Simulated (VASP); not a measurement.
# MnZn3 (Pm-3m) in VASP: a series of runs

MnZn3 is run at these levels: PBEsol; tasks: single point.

All numbers are computed with VASP 6.6.1; they aren't measurements. Logs are shortened: lines on timing, memory, paths and dates and some standing lists are left out, and cuts for length are marked.

### 1 The cell of the first run

The structure is cubic, space group Pm-3m (No. 221). Conventional cell: a = 3.671 Å, b = 3.671 Å, c = 3.671 Å, α = 90.00°, β = 90.00°, γ = 90.00°. Mn (site symmetry m-3m) has 12 Zn at 2.60 Å within 3.4 Å. Within 3.4 Å of Zn (site symmetry 4/mmm) lie 4 Mn at 2.60 Å and 8 Zn at 2.60 Å.

### 2 Single point, PBEsol (12.37 Å³/atom)

The input, INCAR:

```
PREC = Accurate
ENCUT = 520
EDIFF = 1E-7
ISMEAR = -1
SIGMA = 0.03
LREAL = F
LASPH = T
NELM = 80
ALGO = Normal
ISIF = 2
LWAVE = F
LCHARG = F
GGA = PS
NBANDS = 32
```

The input, KPOINTS:

```
Automatic mesh
0
Gamma
  7 7 7
```

The input, POSCAR:

```
MnZn3
1.0
    3.6707385694      0.0000000000      0.0000000000
    0.0000000000      3.6707385694      0.0000000000
    0.0000000000      0.0000000000      3.6707385694
Mn Zn
1 3
Direct
    0.0000000000      0.0000000000      0.0000000000
    0.0000000000      0.5000000000      0.5000000000
    0.5000000000      0.0000000000      0.5000000000
    0.5000000000      0.5000000000      0.0000000000
```

Potentials or basis: VASP PAW PBE potentials, release 64 (Mn_pv, Zn).

Started as:

```
cat potpaw_PBE.64/Mn_pv/POTCAR potpaw_PBE.64/Zn/POTCAR > POTCAR
mpirun -np 1 vasp_std > vasp.out
```

OUTCAR:

```text
PREC = Accurate
   ENCUT = 520
   EDIFF = 1E-7
   ISMEAR = -1
   LREAL = F
   LASPH = T
   NELM = 80
   ISIF = 2
   GGA = PS

 ion  position               nearest neighbor table
   1  0.000  0.000  0.000-   2 2.60   3 2.60   4 2.60   2 2.60   3 2.60   2 2.60   4 2.60   2 2.60
                             3 2.60   4 2.60   3 2.60   4 2.60
   2  0.000  0.500  0.500-   1 2.60   3 2.60   4 2.60   1 2.60   4 2.60   1 2.60   3 2.60   1 2.60
                             3 2.60   4 2.60   4 2.60   3 2.60
   3  0.500  0.000  0.500-   1 2.60   2 2.60   4 2.60   1 2.60   4 2.60   2 2.60   4 2.60   4 2.60
                             1 2.60   2 2.60   1 2.60   2 2.60
   4  0.500  0.500  0.000-   1 2.60   2 2.60   3 2.60   2 2.60   3 2.60   1 2.60   3 2.60   3 2.60
                             1 2.60   2 2.60   2 2.60   1 2.60

  LATTYP: Found a simple cubic cell.
 ALAT       =     3.6707385694

  Lattice vectors:

 A1 = (   3.6707385694,   0.0000000000,   0.0000000000)
 A2 = (   0.0000000000,   3.6707385694,   0.0000000000)
 A3 = (   0.0000000000,   0.0000000000,   3.6707385694)

Analysis of symmetry for initial positions (statically):
=====================================================================
 Subroutine PRICEL returns:
 Original cell was already a primitive cell.

 Routine SETGRP: Setting up the symmetry group for a
 simple cubic supercell.

 Subroutine GETGRP returns: Found 48 space group operations
 (whereof 48 operations were pure point group operations)
 out of a pool of 48 trial point group operations.

The static configuration has the point symmetry O_h .

Analysis of symmetry for dynamics (positions and initial velocities):
=====================================================================
 Subroutine PRICEL returns:
 Original cell was already a primitive cell.

 Routine SETGRP: Setting up the symmetry group for a
 simple cubic supercell.

 Subroutine GETGRP returns: Found 48 space group operations
 (whereof 48 operations were pure point group operations)
 out of a pool of 48 trial point group operations.

The dynamic configuration has the point symmetry O_h .

 Subroutine INISYM returns: Found 48 space group operations
 (whereof 48 operations are pure point group operations),
 and found     1 'primitive' translations

----------------------------------------------------------------------------------------

                                     Primitive cell

  volume of cell :      49.4607

  direct lattice vectors                    reciprocal lattice vectors
     3.670738569  0.000000000  0.000000000     0.272424740  0.000000000  0.000000000
     0.000000000  3.670738569  0.000000000     0.000000000  0.272424740  0.000000000
     0.000000000  0.000000000  3.670738569     0.000000000  0.000000000  0.272424740

  length of vectors
     3.670738569  3.670738569  3.670738569     0.272424740  0.272424740  0.272424740

  position of ions in fractional coordinates (direct lattice)
     0.000000000  0.000000000  0.000000000
     0.000000000  0.500000000  0.500000000
     0.500000000  0.000000000  0.500000000
     0.500000000  0.500000000  0.000000000

  ion indices of the primitive-cell ions
   primitive index   ion index
                 1           1
                 2           2
                 3           3
                 4           4

----------------------------------------------------------------------------------------

 KPOINTS: Automatic mesh

Automatic generation of k-mesh.
 Grid dimensions read from file:
 generate k-points for:    7    7    7

 Generating k-lattice:

  Cartesian coordinates                     Fractional coordinates (reciprocal lattice)
     0.038917820  0.000000000  0.000000000     0.142857143  0.000000000  0.000000000
     0.000000000  0.038917820  0.000000000     0.000000000  0.142857143  0.000000000
     0.000000000  0.000000000  0.038917820     0.000000000  0.000000000  0.142857143

  Length of vectors
     0.038917820  0.038917820  0.038917820

  Shift w.r.t. Gamma in fractional coordinates (k-lattice)
     0.000000000  0.000000000  0.000000000

 Subroutine IBZKPT returns following result:
 ===========================================

 Found     20 irreducible k-points:

 Following reciprocal coordinates:
            Coordinates               Weight
  0.000000  0.000000  0.000000      1.000000
  0.142857  0.000000  0.000000      6.000000
  0.285714  0.000000  0.000000      6.000000
  0.428571  0.000000  0.000000      6.000000
  0.142857  0.142857  0.000000     12.000000
  0.285714  0.142857  0.000000     24.000000
[... 12 lines left out ...]
  0.428571  0.428571  0.285714     24.000000
  0.428571  0.428571  0.428571      8.000000
   k-points           NKPTS =     20   k-points in BZ     NKDIM =     20   number of bands    NBANDS=     32
   number of dos      NEDOS =    301   number of ions     NIONS =      4
   total plane-waves  NPLWV =  21952
   dimension x,y,z NGX =    28 NGY =   28 NGZ =   28
   dimension x,y,z NGXF=    56 NGYF=   56 NGZF=   56
   ions per type =               1   3
   NGX,Y,Z   is equivalent  to a cutoff of  12.68, 12.68, 12.68 a.u.
   NGXF,Y,Z  is equivalent  to a cutoff of  25.36, 25.36, 25.36 a.u.
 SYSTEM =  unknown system
   PREC   = accura    normal or accurate (medium, high low for compatibility)
   ISTART =      0    job   : 0-new  1-cont  2-samecut
   ICHARG =      2    charge: 1-file 2-atom 10-const
   ISPIN  =      1    spin polarized calculation?
   LNONCOLLINEAR =      F non collinear calculations
   LSORBIT =      F    spin-orbit coupling
   LASPH  =      T    aspherical Exc in radial PAW
   ENCUT  =  520.0 eV  38.22 Ry    6.18 a.u.   6.83  6.83  6.83*2*pi/ulx,y,z
   NELM   =     80;   NELMIN=  2; NELMDL= -5     # of ELM steps
   EDIFF  = 0.1E-06   stopping-criterion for ELM
   LREAL  =      F    real-space projection
   EDIFFG = 0.1E-05   stopping-criterion for IOM
   NSW    =      0    number of steps for IOM
   IBRION =     -1    ionic relax: 0-MD 1-quasi-New 2-CG
   NFREE  =      0    steps in history (QN), initial steepest desc. (CG)
   ISIF   =      2    stress and relaxation
   ISYM   =      2    0-nonsym 1-usesym 2-fastsym
   POTIM  = 0.5000    time-step for ionic-motion
   TEBEG  =    0.0;   TEEND  =   0.0 temperature during run
   PSTRESS=    0.0 pullay stress
   NELECT =      49.0000    total number of electrons
   NUPDOWN=      -1.0000    fix difference up-down
   EMIN   =  10.00;   EMAX   =-10.00  energy-range for DOS
   EFERMI =   0.00;   METHOD = LEGACY
   ISMEAR =    -1;   SIGMA  =   0.03  broadening in eV -4-tet -1-fermi 0-gaus
   EFERMI_NEDOS =   21; number of points for ismear=-14 and -15
   IALGO  =     38    algorithm
   IMIX   =      4    mixing-type and parameters
     AMIX     =   0.40;   BMIX     =  1.00
     AMIX_MAG =   1.60;   BMIX_MAG =  1.00
  volume/ion in A,a.u.               =      12.37        83.44
  Fermi-wavevector in a.u.,A,eV,Ry     =   1.632000  3.084032 36.238069  2.663423
  Thomas-Fermi vector in A             =   2.724043
   LORBIT       =      0    0 simple, 1 ext, 2 COOP (PROOUT), +10 PAW based schemes
   GGA     = PS    functional components
   LHFCALC =     F    Hartree Fock is set to
   AEXX    =    0.0000 exact exchange contribution
   IVDW    =     0    specifies the selected vdW correction
   LEPSILON=     F    determine dielectric tensor
   LRPA    =     F    only Hartree local field effects (RPA)
 non-spin polarized calculation
  energy-cutoff  :      520.00
  volume of cell :       49.46
 maximum number of plane-waves:      1357
 NGX is ok and might be reduce to    28
   NGX = 13   NGY = 13   NGZ = 13

 number of electron      48.9999965 magnetization

 Free energy of the ion-electron system (eV)
  ---------------------------------------------------
  ext. energy  EPLUGINS =         0.00000000
  ---------------------------------------------------
  free energy    TOTEN  =       -14.11185937 eV

  energy without entropy =      -14.09189646  energy(sigma->0) =      -14.10187792

 E-fermi :   5.2093     XC(G=0): -12.9519

 val. band max:        5.1987471907   @ k =   0.4286   0.4286   0.1429
 cond. band min:       5.2445203526   @ k =   0.4286   0.2857   0.1429
 fundamental gap:      0.0457731620
 Fermi energy:         5.2092509520

 k-point     1 :       0.0000    0.0000    0.0000
  band No.  band energies     occupation
      1     -42.2392      2.00000
      2     -42.2392      2.00000
      3     -42.2392      2.00000
      4      -5.7365      2.00000
      5      -3.4870      2.00000
      6      -3.1526      2.00000
[... 24 lines left out ...]
     31      15.2204      0.00000
     32      15.2204      0.00000

 k-point     2 :       0.1429    0.0000    0.0000
  band No.  band energies     occupation
      1     -42.2404      2.00000
      2     -42.2392      2.00000
      3     -42.2392      2.00000
      4      -5.5013      2.00000
      5      -3.4197      2.00000
      6      -3.1223      2.00000
[... 24 lines left out ...]
     31      14.5052      0.00000
     32      14.5723      0.00000

 k-point     3 :       0.2857    0.0000    0.0000
  band No.  band energies     occupation
      1     -42.2431      2.00000
      2     -42.2391      2.00000
      3     -42.2391      2.00000
      4      -4.8307      2.00000
      5      -3.2440      2.00000
      6      -3.0463      2.00000
[... 24 lines left out ...]
     31      12.6346      0.00000
     32      13.3705      0.00000

 k-point     4 :       0.4286    0.0000    0.0000
  band No.  band energies     occupation
      1     -42.2453      2.00000
      2     -42.2390      2.00000
      3     -42.2390      2.00000
      4      -3.9669      2.00000
      5      -3.0411      2.00000
      6      -2.9737      2.00000
[... 514 lines left out ...]
     31      12.5410      0.00000
     32      17.0729      0.00000

 k-point    19 :       0.4286    0.4286    0.2857
  band No.  band energies     occupation
      1     -42.2441      2.00000
      2     -42.2441      2.00000
      3     -42.2421      2.00000
      4      -3.2933      2.00000
      5      -3.1486      2.00000
      6      -3.0888      2.00000
[... 24 lines left out ...]
     31      10.8015      0.00000
     32      18.3222      0.00000

 k-point    20 :       0.4286    0.4286    0.4286
  band No.  band energies     occupation
      1     -42.2439      2.00000
      2     -42.2438      2.00000
      3     -42.2438      2.00000
      4      -3.3381      2.00000
      5      -3.2607      2.00000
      6      -3.2607      2.00000
[... 24 lines left out ...]
     31       9.2365      0.00000
     32      21.7830      0.00000

------------------------ aborting loop because EDIFF is reached ----------------------------------------

  FORCE on cell =-STRESS in cart. coord.  units (eV):
  Direction    XX          YY          ZZ          XY          YZ          ZX
  --------------------------------------------------------------------------------------
  -------------------------------------------------------------------------------------
  Total        0.6001045      0.6001045      0.6001045      0.0000000      0.0000000     -0.0000000
  in kB       19.4391430     19.4391430     19.4391430      0.0000000      0.0000000     -0.0000000
  external PRESSURE =      19.4391430 kB  Pullay stress =       0.0000000 kB

 VOLUME and BASIS-vectors are now :
 -----------------------------------------------------------------------------
  energy-cutoff  :      520.00
  volume of cell :       49.46
      direct lattice vectors                 reciprocal lattice vectors
     3.670738569  0.000000000  0.000000000     0.272424740  0.000000000  0.000000000
     0.000000000  3.670738569  0.000000000     0.000000000  0.272424740  0.000000000
     0.000000000  0.000000000  3.670738569     0.000000000  0.000000000  0.272424740

 POSITION                                       TOTAL-FORCE (eV/Angst)
 -----------------------------------------------------------------------------------
      0.00000      0.00000      0.00000         0.000000      0.000000      0.000000
      0.00000      1.83537      1.83537         0.000000      0.000000      0.000000
      1.83537      0.00000      1.83537         0.000000      0.000000      0.000000
      1.83537      1.83537      0.00000         0.000000      0.000000      0.000000
 -----------------------------------------------------------------------------------
    total drift:                                0.000000      0.000000      0.000000

  FREE ENERGIE OF THE ION-ELECTRON SYSTEM (eV)
  ---------------------------------------------------
  free  energy   TOTEN  =       -14.1118593680 eV

  energy  without entropy=      -14.0918964639  energy(sigma->0) =      -14.10187792
```

It took 28 s on 1 thread of Intel Xeon Platinum 8259CL at 2.50GHz (Skylake/Cascade Lake), shared host; peak memory 0.17 GiB.

Results:

- Free energy: -14.1119 eV
- Pressure: 1.9 GPa
- Band gap on the k mesh: zero (an odd number of electrons rules out a gap without spin polarisation)

Caveat: the PAW data sets were made with another functional, which shifts forces and pressure a little; the run has no spin polarisation.

### 3 Single point, PBEsol (13.23 Å³/atom)

This run uses another cell than the first one, of 13.23 Å³/atom.

Changes to INCAR since step 2:

```diff
@@ -11,4 +11,6 @@
 LWAVE = F
-LCHARG = F
+LCHARG = T
 GGA = PS
+LELF = T
+LVHAR = T
 NBANDS = 32
```

KPOINTS is that of step 2.

The input, POSCAR:

```
MnZn3
1.0
    3.7541928692      0.0000000000      0.0000000000
    0.0000000000      3.7541928692      0.0000000000
    0.0000000000      0.0000000000      3.7541928692
Mn Zn
1 3
Direct
    0.0000000000      0.0000000000      0.0000000000
    0.0000000000      0.5000000000      0.5000000000
    0.5000000000      0.0000000000      0.5000000000
    0.5000000000      0.5000000000      0.0000000000
```

Potentials or basis: VASP PAW PBE potentials, release 64 (Mn_pv, Zn).

Started as:

```
cat potpaw_PBE.64/Mn_pv/POTCAR potpaw_PBE.64/Zn/POTCAR > POTCAR
mpirun -np 1 vasp_std > vasp.out
```

Run time: 29 s. Hardware: 1 thread of Intel Xeon Platinum 8259CL at 2.50GHz (Skylake/Cascade Lake), shared host; peak memory 0.17 GiB.

Results (log left out):

```yaml
Free_energy: -14.0502 eV
Pressure: -7.1 GPa
Band_gap_on_the_k_mesh: zero (an odd number of electrons rules out a gap without spin polarisation)
```

Levels at points of the mesh, in eV from the Fermi level:
| k point | band 23 | band 24 | band 25 | band 26 | band 27 | band 28 |
| --- | --- | --- | --- | --- | --- | --- |
| (0.00, 0.00, 0.00) | -0.22 | -0.22 | -0.06 | -0.06 | -0.06 | 4.71 |

Caveat: the cell stands under tension; the PAW data sets were made with another functional, which shifts forces and pressure a little; the run has no spin polarisation. Spin polarisation is off, so any magnetic state and its effect on volume and gap are missing.

[end of part 1 of 2]

The gap in the log of VASP goes by the Fermi energy; the results here count the filled bands.